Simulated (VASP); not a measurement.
Crystal: Fe.

```
CELL_PARAMETERS angstrom
-1.44300 1.44300 1.44300
1.44300 -1.44300 1.44300
1.44300 1.44300 -1.44300
ATOMIC_POSITIONS crystal
Fe 0.00000 0.00000 0.00000
```

```yaml
Program: VASP 6.6.1
Task: relaxation of cell and atoms
Functional: PBE
Potentials_or_basis: VASP PAW PBE potentials, release 64 (Fe)
Cutoff: 600 eV
k_mesh: 18 × 18 × 18
Occupations: methfessel-paxton, width 0.1 eV
Spin: no spin polarisation
```

At the start: pressure -27.0 GPa; volume 12.02 Å³/atom.

**Question.** Where does the relaxation end?

**Answer.** Over 7 steps the energy falls by 150.5 meV/atom and the volume is 10.46 Å³/atom (-13.0 %); space group Im-3m (No. 229, to 0.05 Å).

The path:
```csv
step,energy change (eV),largest force (eV/Å),pressure (GPa),volume (Å³)
1,0.0000,0.0000,-27.02,12.02
2,0.1438,0.0000,67.75,8.83
3,-0.1502,0.0000,-1.44,10.52
4,-0.1504,0.0000,-0.37,10.47
5,-0.1504,0.0000,0.40,10.44
6,-0.1504,0.0000,-0.46,10.48
7,-0.1505,0.0000,0.03,10.46
```

Final structure:
```xyz
1
Lattice="-1.3776 1.3776 1.3776 1.3776 -1.3776 1.3776 1.3776 1.3776 -1.3776" Properties=species:S:1:pos:R:3 pbc="T T T"
Fe    0.0000    0.0000    0.0000
```

Caveat: the volume moved by -13 % from the deposited cell, more than functionals usually miss; the run has no spin polarisation.

The PBE cell relaxation behind this took 39 s of wall time on one MPI rank of Intel Xeon Platinum 8488C (Sapphire Rapids). Launch command: `mpirun -np 1 vasp_std > vasp.out`. The host was shared, so the time is rough.
